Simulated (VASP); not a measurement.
# AlPd (P2_13) in VASP: single point with r2SCAN

Aim: the single point of AlPd with r2SCAN.

All numbers are computed with VASP 6.6.1; they aren't measurements. Logs are shortened: lines on timing, memory, paths and dates and some standing lists are left out, and cuts for length are marked.

### 1 The cell of the first run

It takes space group P2_13 (No. 198, cubic). The conventional cell has a = 4.864 Å, b = 4.864 Å, c = 4.864 Å, α = 90.00°, β = 90.00°, γ = 90.00°. Within 3.4 Å of Al (site symmetry 3) lie 7 Pd at 2.56 to 2.65 Å and 6 Al at 3.01 Å. Within 3.4 Å of Pd (site symmetry 3) lie 7 Al at 2.56 to 2.65 Å and 6 Pd at 3.00 Å.

### 2 Single point, r2SCAN

The input, POSCAR:

```
AlPd
1.0
    4.8636969701      0.0000000000      0.0000000000
    0.0000000000      4.8636969701      0.0000000000
    0.0000000000      0.0000000000      4.8636969701
Al Pd
4 4
Direct
    0.8445835005      0.8445835005      0.8445835005
    0.6554164995      0.1554164995      0.3445835005
    0.3445835005      0.6554164995      0.1554164995
    0.1554164995      0.3445835005      0.6554164995
    0.1480404559      0.1480404559      0.1480404559
    0.3519595441      0.8519595441      0.6480404559
    0.6480404559      0.3519595441      0.8519595441
    0.8519595441      0.6480404559      0.3519595441
```

The input, INCAR.step1:

```
ALGO = Normal ; EDIFF = 1E-5
ENCUT = 550 ; GGA = PE
GGA_COMPAT = False ; ISMEAR = 0
LASPH = True ; LCHARG = False
LREAL = False ; LWAVE = True
NBANDS = 36 ; NELM = 120
PREC = Accurate ; SIGMA = 0.1
```

The input, INCAR.step2:

```
ALGO = Normal ; EDIFF = 1E-6
ENCUT = 550 ; GGA_COMPAT = False
ISIF = 2 ; ISMEAR = 0
ISTART = 1 ; LASPH = True
LCHARG = False ; LMIXTAU = True
LREAL = False ; LWAVE = False
METAGGA = R2SCAN ; NBANDS = 36
NELM = 120 ; PREC = Accurate
SIGMA = 0.1
```

The input, KPOINTS:

```
k-points
0
Gamma
  8 8 8
```

Potentials or basis: VASP PAW PBE potentials, release 64 (Al, Pd).

On the command line:

```
cat potpaw_PBE.64/Al/POTCAR potpaw_PBE.64/Pd/POTCAR > POTCAR
cp INCAR.step1 INCAR
mpirun -np 1 vasp_std > vasp.out
cp INCAR.step2 INCAR
mpirun -np 1 vasp_std > vasp.out
```

OUTCAR:

```text
EDIFF = 1E-6
   ENCUT = 550
   ISIF = 2
   ISMEAR = 0
   ISTART = 1
   LASPH = True
   LREAL = False
   METAGGA = R2SCAN
   NELM = 120
   PREC = Accurate

 ion  position               nearest neighbor table
   1  0.845  0.845  0.845-   5 2.56   6 2.58   7 2.58   8 2.58   7 2.65   8 2.65   6 2.65   3 3.01
                             4 3.01   2 3.01   2 3.01   4 3.01   3 3.01
   2  0.655  0.155  0.345-   6 2.56   5 2.58   7 2.58   8 2.58   7 2.65   8 2.65   5 2.65   1 3.01
                             1 3.01   3 3.01   3 3.01   4 3.01   4 3.01
   3  0.345  0.655  0.155-   7 2.56   6 2.58   5 2.58   8 2.58   8 2.65   6 2.65   5 2.65   1 3.01
                             4 3.01   2 3.01   2 3.01   4 3.01   1 3.01
   4  0.155  0.345  0.655-   8 2.56   6 2.58   7 2.58   5 2.58   6 2.65   5 2.65   7 2.65   1 3.01
                             3 3.01   2 3.01   1 3.01   2 3.01   3 3.01
   5  0.148  0.148  0.148-   1 2.56   2 2.58   3 2.58   4 2.58   3 2.65   4 2.65   2 2.65   6 3.00
                             7 3.00   8 3.00   6 3.00   8 3.00   7 3.00
   6  0.352  0.852  0.648-   2 2.56   1 2.58   3 2.58   4 2.58   3 2.65   4 2.65   1 2.65   8 3.00
                             5 3.00   5 3.00   7 3.00   7 3.00   8 3.00
   7  0.648  0.352  0.852-   3 2.56   2 2.58   1 2.58   4 2.58   4 2.65   2 2.65   1 2.65   8 3.00
                             5 3.00   8 3.00   6 3.00   6 3.00   5 3.00
   8  0.852  0.648  0.352-   4 2.56   2 2.58   3 2.58   1 2.58   2 2.65   1 2.65   3 2.65   7 3.00
                             5 3.00   7 3.00   5 3.00   6 3.00   6 3.00

  LATTYP: Found a simple cubic cell.
 ALAT       =     4.8636969701

  Lattice vectors:

 A1 = (   4.8636969701,   0.0000000000,   0.0000000000)
 A2 = (   0.0000000000,   4.8636969701,   0.0000000000)
 A3 = (   0.0000000000,   0.0000000000,   4.8636969701)

Analysis of symmetry for initial positions (statically):
=====================================================================
 Subroutine PRICEL returns:
 Original cell was already a primitive cell.

 Routine SETGRP: Setting up the symmetry group for a
 simple cubic supercell.

 Subroutine GETGRP returns: Found 12 space group operations
 (whereof  3 operations were pure point group operations)
 out of a pool of 48 trial point group operations.

The static configuration has the point symmetry C_3 .
 The point group associated with its full space group is T   .

Analysis of symmetry for dynamics (positions and initial velocities):
=====================================================================
 Subroutine PRICEL returns:
 Original cell was already a primitive cell.

 Routine SETGRP: Setting up the symmetry group for a
 simple cubic supercell.

 Subroutine GETGRP returns: Found 12 space group operations
 (whereof  3 operations were pure point group operations)
 out of a pool of 48 trial point group operations.

The dynamic configuration has the point symmetry C_3 .
 The point group associated with its full space group is T   .

 Subroutine INISYM returns: Found 12 space group operations
 (whereof  3 operations are pure point group operations),
 and found     1 'primitive' translations

----------------------------------------------------------------------------------------

                                     Primitive cell

  volume of cell :     115.0534

  direct lattice vectors                    reciprocal lattice vectors
     4.863696970  0.000000000  0.000000000     0.205604915  0.000000000  0.000000000
     0.000000000  4.863696970  0.000000000     0.000000000  0.205604915  0.000000000
     0.000000000  0.000000000  4.863696970     0.000000000  0.000000000  0.205604915

  length of vectors
     4.863696970  4.863696970  4.863696970     0.205604915  0.205604915  0.205604915

  position of ions in fractional coordinates (direct lattice)
     0.844583501  0.844583501  0.844583501
     0.655416499  0.155416499  0.344583501
     0.344583501  0.655416499  0.155416499
     0.155416499  0.344583501  0.655416499
     0.148040456  0.148040456  0.148040456
     0.351959544  0.851959544  0.648040456
     0.648040456  0.351959544  0.851959544
     0.851959544  0.648040456  0.351959544

  ion indices of the primitive-cell ions
   primitive index   ion index
                 1           1
                 2           2
                 3           3
                 4           4
                 5           5
                 6           6
                 7           7
                 8           8

----------------------------------------------------------------------------------------

 KPOINTS: k-points

Automatic generation of k-mesh.
 Grid dimensions read from file:
 generate k-points for:    8    8    8

 Generating k-lattice:

  Cartesian coordinates                     Fractional coordinates (reciprocal lattice)
     0.025700614  0.000000000  0.000000000     0.125000000  0.000000000  0.000000000
     0.000000000  0.025700614  0.000000000     0.000000000  0.125000000  0.000000000
     0.000000000  0.000000000  0.025700614     0.000000000  0.000000000  0.125000000

  Length of vectors
     0.025700614  0.025700614  0.025700614

  Shift w.r.t. Gamma in fractional coordinates (k-lattice)
     0.000000000  0.000000000  0.000000000

 Subroutine IBZKPT returns following result:
 ===========================================

 Found     45 irreducible k-points:

 Following reciprocal coordinates:
            Coordinates               Weight
  0.000000  0.000000  0.000000      1.000000
  0.125000  0.000000  0.000000      6.000000
  0.250000  0.000000  0.000000      6.000000
  0.375000  0.000000  0.000000      6.000000
  0.500000  0.000000  0.000000      3.000000
  0.125000  0.125000  0.000000     12.000000
[... 16 lines left out ...]
  0.250000  0.125000  0.125000     24.000000
  0.375000  0.125000  0.125000     24.000000
 [... further k-points ...]
   k-points           NKPTS =     45   k-points in BZ     NKDIM =     45   number of bands    NBANDS=     36
   number of dos      NEDOS =    301   number of ions     NIONS =      8
   total plane-waves  NPLWV =  64000
   dimension x,y,z NGX =    40 NGY =   40 NGZ =   40
   dimension x,y,z NGXF=    80 NGYF=   80 NGZF=   80
   ions per type =               4   4
   NGX,Y,Z   is equivalent  to a cutoff of  13.67, 13.67, 13.67 a.u.
   NGXF,Y,Z  is equivalent  to a cutoff of  27.34, 27.34, 27.34 a.u.
 SYSTEM =  unknown system
   PREC   = accura    normal or accurate (medium, high low for compatibility)
   ISTART =      1    job   : 0-new  1-cont  2-samecut
   ICHARG =      0    charge: 1-file 2-atom 10-const
   ISPIN  =      1    spin polarized calculation?
   LNONCOLLINEAR =      F non collinear calculations
   LSORBIT =      F    spin-orbit coupling
   LASPH  =      T    aspherical Exc in radial PAW
   ENCUT  =  550.0 eV  40.42 Ry    6.36 a.u.   9.30  9.30  9.30*2*pi/ulx,y,z
   NELM   =    120;   NELMIN=  2; NELMDL=  0     # of ELM steps
   EDIFF  = 0.1E-05   stopping-criterion for ELM
   LREAL  =      F    real-space projection
   EDIFFG = 0.1E-04   stopping-criterion for IOM
   NSW    =      0    number of steps for IOM
   IBRION =     -1    ionic relax: 0-MD 1-quasi-New 2-CG
   NFREE  =      0    steps in history (QN), initial steepest desc. (CG)
   ISIF   =      2    stress and relaxation
   ISYM   =      2    0-nonsym 1-usesym 2-fastsym
   POTIM  = 0.5000    time-step for ionic-motion
   TEBEG  =    0.0;   TEEND  =   0.0 temperature during run
   PSTRESS=    0.0 pullay stress
   NELECT =      52.0000    total number of electrons
   NUPDOWN=      -1.0000    fix difference up-down
   EMIN   =  10.00;   EMAX   =-10.00  energy-range for DOS
   EFERMI =   0.00;   METHOD = LEGACY
   ISMEAR =     0;   SIGMA  =   0.10  broadening in eV -4-tet -1-fermi 0-gaus
   EFERMI_NEDOS =   21; number of points for ismear=-14 and -15
   IALGO  =     38    algorithm
   IMIX   =      4    mixing-type and parameters
     AMIX     =   0.40;   BMIX     =  1.00
     AMIX_MAG =   1.60;   BMIX_MAG =  1.00
  volume/ion in A,a.u.               =      14.38        97.05
  Fermi-wavevector in a.u.,A,eV,Ry     =   1.256347  2.374151 21.475525  1.578407
  Thomas-Fermi vector in A             =   2.390059
   LORBIT       =      0    0 simple, 1 ext, 2 COOP (PROOUT), +10 PAW based schemes
   METAGGA = R2SCAN    functional components
   LHFCALC =     F    Hartree Fock is set to
   AEXX    =    0.0000 exact exchange contribution
   IVDW    =     0    specifies the selected vdW correction
   LEPSILON=     F    determine dielectric tensor
   LRPA    =     F    only Hartree local field effects (RPA)
 non-spin polarized calculation
 Gauss-broadening in eV      SIGMA  =   0.10
  energy-cutoff  :      550.00
  volume of cell :      115.05
 maximum number of plane-waves:      3407
 NGX is ok and might be reduce to    40
   NGX = 19   NGY = 19   NGZ = 19

 number of electron      52.0000006 magnetization

 Free energy of the ion-electron system (eV)
  ---------------------------------------------------
  ext. energy  EPLUGINS =         0.00000000
  ---------------------------------------------------
  free energy    TOTEN  =      -126.24881077 eV

  energy without entropy =     -126.23743785  energy(sigma->0) =     -126.24312431

 E-fermi :   9.9300     XC(G=0): -12.9882

 val. band max:        9.8961354151   @ k =   0.1250   0.1250   0.1250
 cond. band min:       9.9436772297   @ k =   0.2500   0.1250   0.0000
 fundamental gap:      0.0475418146
 Fermi energy:         9.9299933753

 k-point     1 :       0.0000    0.0000    0.0000
  band No.  band energies     occupation
      1      -0.7274      2.00000
      2       3.3289      2.00000
      3       3.3289      2.00000
      4       3.3289      2.00000
      5       4.8143      2.00000
      6       4.8143      2.00000
[... 28 lines left out ...]
     35      14.9408      0.00000
     36      15.6478      0.00000

 k-point     2 :       0.1250    0.0000    0.0000
  band No.  band energies     occupation
      1      -0.6154      2.00000
      2       2.9838      2.00000
      3       3.3390      2.00000
      4       3.5648      2.00000
      5       4.6097      2.00000
      6       4.7976      2.00000
[... 28 lines left out ...]
     35      15.5718      0.00000
     36      15.9719      0.00000

 k-point     3 :       0.2500    0.0000    0.0000
  band No.  band energies     occupation
      1      -0.2847      2.00000
      2       2.4465      2.00000
      3       3.3697      2.00000
      4       3.7039      2.00000
      5       4.3430      2.00000
      6       4.7620      2.00000
[... 28 lines left out ...]
     35      15.6200      0.00000
     36      16.9835      0.00000

 k-point     4 :       0.3750    0.0000    0.0000
  band No.  band energies     occupation
      1       0.2463      2.00000
      2       1.7178      2.00000
      3       3.4294      2.00000
      4       3.6658      2.00000
      5       4.2901      2.00000
      6       4.6223      2.00000
[... 28 lines left out ...]
     35      15.9429      0.00000
     36      16.8935      0.00000

 k-point     5 :       0.5000    0.0000    0.0000
  band No.  band energies     occupation
      1       0.9392      2.00000
      2       0.9392      2.00000
      3       3.5328      2.00000
      4       3.5328      2.00000
      5       4.4300      2.00000
      6       4.4300      2.00000
[... 655 lines left out ...]
 k-point    22 :       0.1250    0.1250    0.1250
  band No.  band energies     occupation
      1      -0.3938      2.00000
      2       2.8879      2.00000
      3       3.1442      2.00000
      4       3.6991      2.00000
      5       4.4855      2.00000
      6       4.7427      2.00000
[... 28 lines left out ...]
     35      15.8112      0.00000
     36      16.0423      0.00000

 k-point    23 :       0.2500    0.1250    0.1250
  band No.  band energies     occupation
      1      -0.0685      2.00000
      2       2.5432      2.00000
      3       3.1530      2.00000
      4       3.7562      2.00000
      5       4.2832      2.00000
      6       4.6932      2.00000
[... 28 lines left out ...]
     35      15.8515      0.00000
     36      16.4283      0.00000

 k-point    24 :       0.3750    0.1250    0.1250
  band No.  band energies     occupation
      1       0.4526      2.00000
      2       1.8777      2.00000
      3       3.2898      2.00000
      4       3.6848      2.00000
      5       4.2205      2.00000
      6       4.5094      2.00000
[... 28 lines left out ...]
     35      15.9789      0.00000
     36      17.1749      0.00000

 [... further k-points ...]
[... 5 lines left out ...]
  --------------------------------------------------------------------------------------
  -------------------------------------------------------------------------------------
  Total        0.0604685      0.0604685      0.0604685     -0.0000000     -0.0000000      0.0000000
  in kB        0.8420542      0.8420542      0.8420542     -0.0000000     -0.0000000      0.0000000
  external PRESSURE =       0.8420542 kB  Pullay stress =       0.0000000 kB

 VOLUME and BASIS-vectors are now :
 -----------------------------------------------------------------------------
  energy-cutoff  :      550.00
  volume of cell :      115.05
      direct lattice vectors                 reciprocal lattice vectors
     4.863696970  0.000000000  0.000000000     0.205604915  0.000000000  0.000000000
     0.000000000  4.863696970  0.000000000     0.000000000  0.205604915  0.000000000
     0.000000000  0.000000000  4.863696970     0.000000000  0.000000000  0.205604915

 POSITION                                       TOTAL-FORCE (eV/Angst)
 -----------------------------------------------------------------------------------
      4.10780      4.10780      4.10780         0.002259      0.002259      0.002259
      3.18775      0.75590      1.67595        -0.002259     -0.002259      0.002259
      1.67595      3.18775      0.75590         0.002259     -0.002259     -0.002259
      0.75590      1.67595      3.18775        -0.002259      0.002259     -0.002259
      0.72002      0.72002      0.72002        -0.003157     -0.003157     -0.003157
      1.71182      4.14367      3.15187         0.003157      0.003157     -0.003157
      3.15187      1.71182      4.14367        -0.003157      0.003157      0.003157
      4.14367      3.15187      1.71182         0.003157     -0.003157      0.003157
 -----------------------------------------------------------------------------------
    total drift:                               -0.000000      0.000000      0.000000

  FREE ENERGIE OF THE ION-ELECTRON SYSTEM (eV)
  ---------------------------------------------------
  free  energy   TOTEN  =      -126.2488107711 eV

  energy  without entropy=     -126.2374378460  energy(sigma->0) =     -126.24312431
```

Run time: 7.5 min. Hardware: 1 thread of Oxide Virtual Turin-like, shared host; peak memory 0.32 GiB.

Results:

```yaml
Free_energy: -126.2488 eV
Pressure: 0.1 GPa
Largest_force: 0.005 eV/Å
Band_gap_on_the_k_mesh: zero (bands 26 and 27 overlap by 1.48 eV)
```

Forces on the atoms (eV/Å):
```
Al   0.002  0.002  0.002
Al  -0.002 -0.002  0.002
Al   0.002 -0.002 -0.002
Al  -0.002  0.002 -0.002
Pd  -0.003 -0.003 -0.003
Pd   0.003  0.003 -0.003
Pd  -0.003  0.003  0.003
Pd   0.003 -0.003  0.003
```

Levels at points of the mesh, in eV from the Fermi level:
```tsv
k point	band 23	band 24	band 25	band 26	band 27	band 28	band 29	band 30
(0.00, 0.00, 0.00)	-1.64	-1.64	-0.42	-0.42	-0.42	4.27	4.27	4.29
(0.50, 0.00, 0.00)	-1.63	-1.63	-0.56	-0.56	1.33	1.33	2.32	2.32
(0.50, 0.50, 0.00)	-2.47	-2.47	0.41	0.41	1.00	1.00	3.19	3.19
(0.50, 0.50, 0.50)	-2.67	-2.67	-1.07	-1.07	-1.07	-1.07	7.26	7.26
```

Caveat: the PAW data sets were made with another functional, which shifts forces and pressure a little.

The gap in the log of VASP goes by the Fermi energy; the results here count the filled bands.